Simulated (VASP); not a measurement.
# LiInIr: single point with PBEsol+D3(BJ)

The system is LiInIr.

```
CELL_PARAMETERS angstrom
4.36374 0.00000 0.00000
-2.18187 3.77911 0.00000
0.00000 0.00000 2.90424
ATOMIC_POSITIONS crystal
Li 0.00000 0.00000 0.00000
In 0.33333 0.66667 0.50000
Ir 0.66667 0.33333 0.00000
```

```yaml
Program: VASP 6.6.1
Task: single point
Functional: PBEsol
Dispersion: D3(BJ)
Potentials_or_basis: VASP PAW PBE potentials, release 64 (Li_sv, In_d, Ir)
Cutoff: 520 eV
k_mesh: 9 × 9 × 12
Occupations: fermi-dirac, width 0.1 eV
Spin: no spin polarisation
```

```yaml
Dispersion_energy_per_atom: -0.436 eV
```

Levels at points of the mesh, in eV from the Fermi level:
| k point | band 10 | band 11 | band 12 | band 13 | band 14 | band 15 |
| --- | --- | --- | --- | --- | --- | --- |
| (0.00, 0.00, 0.00) | -3.27 | -0.18 | -0.18 | 2.93 | 2.93 | 4.02 |
| (0.00, 0.00, 0.50) | -2.57 | -1.70 | -1.70 | 2.30 | 5.64 | 5.64 |

Wall time 2 min on 1 thread of Oxide Virtual Turin-like Processor, with other jobs on the host, peak memory 0.2 GiB.

Caveat: three body term missing; spin-orbit coupling is left out, which moves the levels of the heavy elements.
